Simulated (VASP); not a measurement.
# Ca3P2 (Pm-3m) in VASP: further runs

The runs below take Ca3P2 through single point, relaxation of cell and atoms, with PBEsol.

Program: VASP 6.6.1. These are calculated values, not measurements. Logs are shortened: lines on timing, memory, paths and dates and some standing lists are left out, and cuts for length are marked.

### 1 The cell of the first run

It takes space group Pm-3m (No. 221, cubic). Conventional cell: a = 5.242 Å, b = 5.242 Å, c = 5.242 Å, α = 90.00°, β = 90.00°, γ = 90.00°. Within 3.5 Å of Ca (site symmetry 4/mmm) lie 2 P at 2.62 Å. P (site symmetry m-3m) has 12 Ca at 3.71 Å and 8 P at 4.54 Å within 4.9 Å. Within 3.5 Å of P (site symmetry m-3m) lie 6 Ca at 2.62 Å.

### 2 Single point, PBEsol

File INCAR:

```
SYSTEM = Ca3P2
ALGO = Normal
EDIFF = 1E-6
ENCUT = 520
GGA = PS
ISIF = 2
ISMEAR = 0
LASPH = .True.
LCHARG = .False.
LREAL = .False.
LWAVE = .False.
NBANDS = 28
NELM = 100
PREC = Accurate
SIGMA = 0.01
```

File KPOINTS:

```
k-points
0
Gamma
  4 4 4
  0 0 0
```

File POSCAR:

```
Ca3P2
1.0
    5.2420939339      0.0000000000      0.0000000000
    0.0000000000      5.2420939339      0.0000000000
    0.0000000000      0.0000000000      5.2420939339
Ca P
3 2
Direct
    0.0000000000      0.5000000000      0.5000000000
    0.5000000000      0.0000000000      0.5000000000
    0.5000000000      0.5000000000      0.0000000000
    0.0000000000      0.0000000000      0.0000000000
    0.5000000000      0.5000000000      0.5000000000
```

Potentials or basis: VASP PAW PBE potentials, release 64 (Ca_sv, P).

The run is started by

```bash
$ cat potpaw_PBE.64/Ca_sv/POTCAR potpaw_PBE.64/P/POTCAR > POTCAR
$ mpirun -np 1 vasp_std > vasp.out
```

OUTCAR:

```text
SYSTEM = Ca3P2
   EDIFF = 1E-6
   ENCUT = 520
   GGA = PS
   ISIF = 2
   ISMEAR = 0
   LASPH = .True.
   LREAL = .False.
   NELM = 100
   PREC = Accurate

 ion  position               nearest neighbor table
   1  0.000  0.500  0.500-   5 2.62   5 2.62
   2  0.500  0.000  0.500-   5 2.62   5 2.62
   3  0.500  0.500  0.000-   5 2.62   5 2.62
   4  0.000  0.000  0.000-
   5  0.500  0.500  0.500-   1 2.62   2 2.62   3 2.62   3 2.62   2 2.62   1 2.62

  LATTYP: Found a simple cubic cell.
 ALAT       =     5.2420939339

  Lattice vectors:

 A1 = (   5.2420939339,   0.0000000000,   0.0000000000)
 A2 = (   0.0000000000,   5.2420939339,   0.0000000000)
 A3 = (   0.0000000000,   0.0000000000,   5.2420939339)

Analysis of symmetry for initial positions (statically):
=====================================================================
 Subroutine PRICEL returns:
 Original cell was already a primitive cell.

 Routine SETGRP: Setting up the symmetry group for a
 simple cubic supercell.

 Subroutine GETGRP returns: Found 48 space group operations
 (whereof 48 operations were pure point group operations)
 out of a pool of 48 trial point group operations.

The static configuration has the point symmetry O_h .

Analysis of symmetry for dynamics (positions and initial velocities):
=====================================================================
 Subroutine PRICEL returns:
 Original cell was already a primitive cell.

 Routine SETGRP: Setting up the symmetry group for a
 simple cubic supercell.

 Subroutine GETGRP returns: Found 48 space group operations
 (whereof 48 operations were pure point group operations)
 out of a pool of 48 trial point group operations.

The dynamic configuration has the point symmetry O_h .

 Subroutine INISYM returns: Found 48 space group operations
 (whereof 48 operations are pure point group operations),
 and found     1 'primitive' translations

----------------------------------------------------------------------------------------

                                     Primitive cell

  volume of cell :     144.0504

  direct lattice vectors                    reciprocal lattice vectors
     5.242093934  0.000000000  0.000000000     0.190763464  0.000000000  0.000000000
     0.000000000  5.242093934  0.000000000     0.000000000  0.190763464  0.000000000
     0.000000000  0.000000000  5.242093934     0.000000000  0.000000000  0.190763464

  length of vectors
     5.242093934  5.242093934  5.242093934     0.190763464  0.190763464  0.190763464

  position of ions in fractional coordinates (direct lattice)
     0.000000000  0.500000000  0.500000000
     0.500000000  0.000000000  0.500000000
     0.500000000  0.500000000  0.000000000
     0.000000000  0.000000000  0.000000000
     0.500000000  0.500000000  0.500000000

  ion indices of the primitive-cell ions
   primitive index   ion index
                 1           1
                 2           2
                 3           3
                 4           4
                 5           5

----------------------------------------------------------------------------------------

 KPOINTS: k-points

Automatic generation of k-mesh.
 Grid dimensions read from file:
 generate k-points for:    4    4    4

 Generating k-lattice:

  Cartesian coordinates                     Fractional coordinates (reciprocal lattice)
     0.047690866  0.000000000  0.000000000     0.250000000  0.000000000  0.000000000
     0.000000000  0.047690866  0.000000000     0.000000000  0.250000000  0.000000000
     0.000000000  0.000000000  0.047690866     0.000000000  0.000000000  0.250000000

  Length of vectors
     0.047690866  0.047690866  0.047690866

  Shift w.r.t. Gamma in fractional coordinates (k-lattice)
     0.000000000  0.000000000  0.000000000

 Subroutine IBZKPT returns following result:
 ===========================================

 Found     10 irreducible k-points:

 Following reciprocal coordinates:
            Coordinates               Weight
  0.000000  0.000000  0.000000      1.000000
  0.250000  0.000000  0.000000      6.000000
  0.500000  0.000000  0.000000      3.000000
  0.250000  0.250000  0.000000     12.000000
  0.500000  0.250000  0.000000     12.000000
  0.500000  0.500000  0.000000      3.000000
  0.250000  0.250000  0.250000      8.000000
  0.500000  0.250000  0.250000     12.000000
  0.500000  0.500000  0.250000      6.000000
  0.500000  0.500000  0.500000      1.000000
   k-points           NKPTS =     10   k-points in BZ     NKDIM =     10   number of bands    NBANDS=     28
   number of dos      NEDOS =    301   number of ions     NIONS =      5
   total plane-waves  NPLWV =  64000
   dimension x,y,z NGX =    40 NGY =   40 NGZ =   40
   dimension x,y,z NGXF=    80 NGYF=   80 NGZF=   80
   ions per type =               3   2
   NGX,Y,Z   is equivalent  to a cutoff of  12.69, 12.69, 12.69 a.u.
   NGXF,Y,Z  is equivalent  to a cutoff of  25.37, 25.37, 25.37 a.u.
 SYSTEM =  Ca3P2
   PREC   = accura    normal or accurate (medium, high low for compatibility)
   ISTART =      0    job   : 0-new  1-cont  2-samecut
   ICHARG =      2    charge: 1-file 2-atom 10-const
   ISPIN  =      1    spin polarized calculation?
   LNONCOLLINEAR =      F non collinear calculations
   LSORBIT =      F    spin-orbit coupling
   LASPH  =      T    aspherical Exc in radial PAW
   ENCUT  =  520.0 eV  38.22 Ry    6.18 a.u.   9.75  9.75  9.75*2*pi/ulx,y,z
   NELM   =    100;   NELMIN=  2; NELMDL= -5     # of ELM steps
   EDIFF  = 0.1E-05   stopping-criterion for ELM
   LREAL  =      F    real-space projection
   EDIFFG = 0.1E-04   stopping-criterion for IOM
   NSW    =      0    number of steps for IOM
   IBRION =     -1    ionic relax: 0-MD 1-quasi-New 2-CG
   NFREE  =      0    steps in history (QN), initial steepest desc. (CG)
   ISIF   =      2    stress and relaxation
   ISYM   =      2    0-nonsym 1-usesym 2-fastsym
   POTIM  = 0.5000    time-step for ionic-motion
   TEBEG  =    0.0;   TEEND  =   0.0 temperature during run
   PSTRESS=    0.0 pullay stress
   NELECT =      40.0000    total number of electrons
   NUPDOWN=      -1.0000    fix difference up-down
   EMIN   =  10.00;   EMAX   =-10.00  energy-range for DOS
   EFERMI =   0.00;   METHOD = LEGACY
   ISMEAR =     0;   SIGMA  =   0.01  broadening in eV -4-tet -1-fermi 0-gaus
   EFERMI_NEDOS =   21; number of points for ismear=-14 and -15
   IALGO  =     38    algorithm
   IMIX   =      4    mixing-type and parameters
     AMIX     =   0.40;   BMIX     =  1.00
     AMIX_MAG =   1.60;   BMIX_MAG =  1.00
  volume/ion in A,a.u.               =      28.81       194.42
  Fermi-wavevector in a.u.,A,eV,Ry     =   1.068046  2.018315 15.520474  1.140723
  Thomas-Fermi vector in A             =   2.203682
   LORBIT       =      0    0 simple, 1 ext, 2 COOP (PROOUT), +10 PAW based schemes
   GGA     = PS    functional components
   LHFCALC =     F    Hartree Fock is set to
   AEXX    =    0.0000 exact exchange contribution
   IVDW    =     0    specifies the selected vdW correction
   LEPSILON=     F    determine dielectric tensor
   LRPA    =     F    only Hartree local field effects (RPA)
 non-spin polarized calculation
 Gauss-broadening in eV      SIGMA  =   0.01
  energy-cutoff  :      520.00
  volume of cell :      144.05
 maximum number of plane-waves:      3912
 NGX is ok and might be reduce to    40
   NGX = 19   NGY = 19   NGZ = 19

 number of electron      40.0000005 magnetization

 Free energy of the ion-electron system (eV)
  ---------------------------------------------------
  ext. energy  EPLUGINS =         0.00000000
  ---------------------------------------------------
  free energy    TOTEN  =       -21.57204187 eV

  energy without entropy =      -21.57204187  energy(sigma->0) =      -21.57204187

 E-fermi :   2.9437     XC(G=0):  -8.6712

 val. band max:        2.7974187720   @ k =   0.0000   0.0000   0.0000
 cond. band min:       3.1691731676   @ k =   0.0000   0.0000   0.0000
 fundamental gap:      0.3717543956
 Fermi energy:         2.9437175011

 k-point     1 :       0.0000    0.0000    0.0000
  band No.  band energies     occupation
      1     -37.9978      2.00000
      2     -37.9649      2.00000
      3     -37.9649      2.00000
      4     -19.2110      2.00000
      5     -19.2110      2.00000
      6     -19.2110      2.00000
[... 20 lines left out ...]
     27       6.4500      0.00000
     28       6.4500      0.00000

 k-point     2 :       0.2500    0.0000    0.0000
  band No.  band energies     occupation
      1     -37.9936      2.00000
      2     -37.9690      2.00000
      3     -37.9648      2.00000
      4     -19.1955      2.00000
      5     -19.1955      2.00000
      6     -19.1890      2.00000
[... 20 lines left out ...]
     27       6.3412      0.00000
     28       6.4708      0.00000

 k-point     3 :       0.5000    0.0000    0.0000
  band No.  band energies     occupation
      1     -37.9868      2.00000
      2     -37.9756      2.00000
      3     -37.9648      2.00000
      4     -19.1746      2.00000
      5     -19.1746      2.00000
      6     -19.1360      2.00000
[... 20 lines left out ...]
     27       6.0366      0.00000
     28       6.4159      0.00000

 k-point     4 :       0.2500    0.2500    0.0000
  band No.  band energies     occupation
      1     -37.9898      2.00000
      2     -37.9702      2.00000
      3     -37.9672      2.00000
      4     -19.2154      2.00000
      5     -19.1791      2.00000
      6     -19.1516      2.00000
[... 20 lines left out ...]
     27       6.4403      0.00000
     28       6.5813      0.00000

 k-point     5 :       0.5000    0.2500    0.0000
  band No.  band energies     occupation
      1     -37.9835      2.00000
      2     -37.9756      2.00000
      3     -37.9680      2.00000
      4     -19.2095      2.00000
      5     -19.1717      2.00000
      6     -19.1552      2.00000
[... 20 lines left out ...]
     27       6.1069      0.00000
     28       6.5628      0.00000

 k-point     6 :       0.5000    0.5000    0.0000
  band No.  band energies     occupation
      1     -37.9758      2.00000
      2     -37.9755      2.00000
      3     -37.9755      2.00000
      4     -19.2367      2.00000
      5     -19.1921      2.00000
      6     -19.1197      2.00000
[... 20 lines left out ...]
     27       6.5141      0.00000
     28       6.5489      0.00000

 k-point     7 :       0.2500    0.2500    0.2500
  band No.  band energies     occupation
      1     -37.9867      2.00000
      2     -37.9702      2.00000
      3     -37.9702      2.00000
      4     -19.2513      2.00000
      5     -19.1596      2.00000
      6     -19.1596      2.00000
[... 20 lines left out ...]
     27       6.3262      0.00000
     28       6.3263      0.00000

 k-point     8 :       0.5000    0.2500    0.2500
  band No.  band energies     occupation
      1     -37.9811      2.00000
      2     -37.9755      2.00000
      3     -37.9702      2.00000
      4     -19.2693      2.00000
      5     -19.1744      2.00000
      6     -19.1661      2.00000
[... 20 lines left out ...]
     27       6.1390      0.00000
     28       6.4088      0.00000

 k-point     9 :       0.5000    0.5000    0.2500
  band No.  band energies     occupation
      1     -37.9756      2.00000
      2     -37.9755      2.00000
      3     -37.9755      2.00000
      4     -19.3061      2.00000
      5     -19.1917      2.00000
      6     -19.1698      2.00000
[... 20 lines left out ...]
     27       6.0933      0.00000
     28       6.7770      0.00000

 k-point    10 :       0.5000    0.5000    0.5000
  band No.  band energies     occupation
      1     -37.9755      2.00000
      2     -37.9755      2.00000
      3     -37.9755      2.00000
      4     -19.3525      2.00000
      5     -19.1914      2.00000
      6     -19.1914      2.00000
[... 20 lines left out ...]
     27       5.8638      0.00000
     28       7.0961      0.00000

------------------------ aborting loop because EDIFF is reached ----------------------------------------

  FORCE on cell =-STRESS in cart. coord.  units (eV):
  Direction    XX          YY          ZZ          XY          YZ          ZX
  --------------------------------------------------------------------------------------
  -------------------------------------------------------------------------------------
  Total        0.1172626      0.1172626      0.1172626      0.0000000     -0.0000000     -0.0000000
  in kB        1.3042346      1.3042346      1.3042346      0.0000000     -0.0000000     -0.0000000
  external PRESSURE =       1.3042346 kB  Pullay stress =       0.0000000 kB

 VOLUME and BASIS-vectors are now :
 -----------------------------------------------------------------------------
  energy-cutoff  :      520.00
  volume of cell :      144.05
      direct lattice vectors                 reciprocal lattice vectors
     5.242093934  0.000000000  0.000000000     0.190763464  0.000000000  0.000000000
     0.000000000  5.242093934  0.000000000     0.000000000  0.190763464  0.000000000
     0.000000000  0.000000000  5.242093934     0.000000000  0.000000000  0.190763464

 POSITION                                       TOTAL-FORCE (eV/Angst)
 -----------------------------------------------------------------------------------
      0.00000      2.62105      2.62105         0.000000      0.000000      0.000000
      2.62105      0.00000      2.62105         0.000000      0.000000      0.000000
      2.62105      2.62105      0.00000         0.000000      0.000000      0.000000
      0.00000      0.00000      0.00000         0.000000      0.000000      0.000000
      2.62105      2.62105      2.62105         0.000000      0.000000      0.000000
 -----------------------------------------------------------------------------------
    total drift:                                0.000000     -0.000000     -0.000000

  FREE ENERGIE OF THE ION-ELECTRON SYSTEM (eV)
  ---------------------------------------------------
  free  energy   TOTEN  =       -21.5720418681 eV

  energy  without entropy=      -21.5720418681  energy(sigma->0) =      -21.57204187
```

Wall time 34 s (1 thread of Oxide Virtual Turin-like, shared host); peak memory 0.21 GiB.

Results:

```yaml
Free_energy: -21.5720 eV
Pressure: 0.1 GPa
Band_gap_on_the_k_mesh: 0.37 eV
```

Levels at points of the mesh, in eV from the valence-band top:
```tsv
k point	band 16	band 17	band 18	band 19	band 20	band 21	band 22	band 23	band 24	band 25
(0.00, 0.00, 0.00)	-1.66	-1.66	0.00	0.00	0.00	0.37	0.91	0.91	1.03	1.03
(0.50, 0.00, 0.00)	-2.04	-1.64	-1.64	-0.83	-0.83	1.32	1.64	1.83	2.62	2.62
(0.50, 0.50, 0.00)	-3.36	-1.86	-1.14	-1.14	-0.80	1.90	1.90	2.09	2.27	2.94
(0.50, 0.50, 0.50)	-3.28	-3.28	-1.37	-1.37	-1.37	2.26	2.26	2.26	2.61	3.07
```

Caveat: semilocal functionals underestimate gaps, and a narrow one can read as zero; the PAW data sets were made with another functional, which shifts forces and pressure a little.

[end of part 1 of 2]
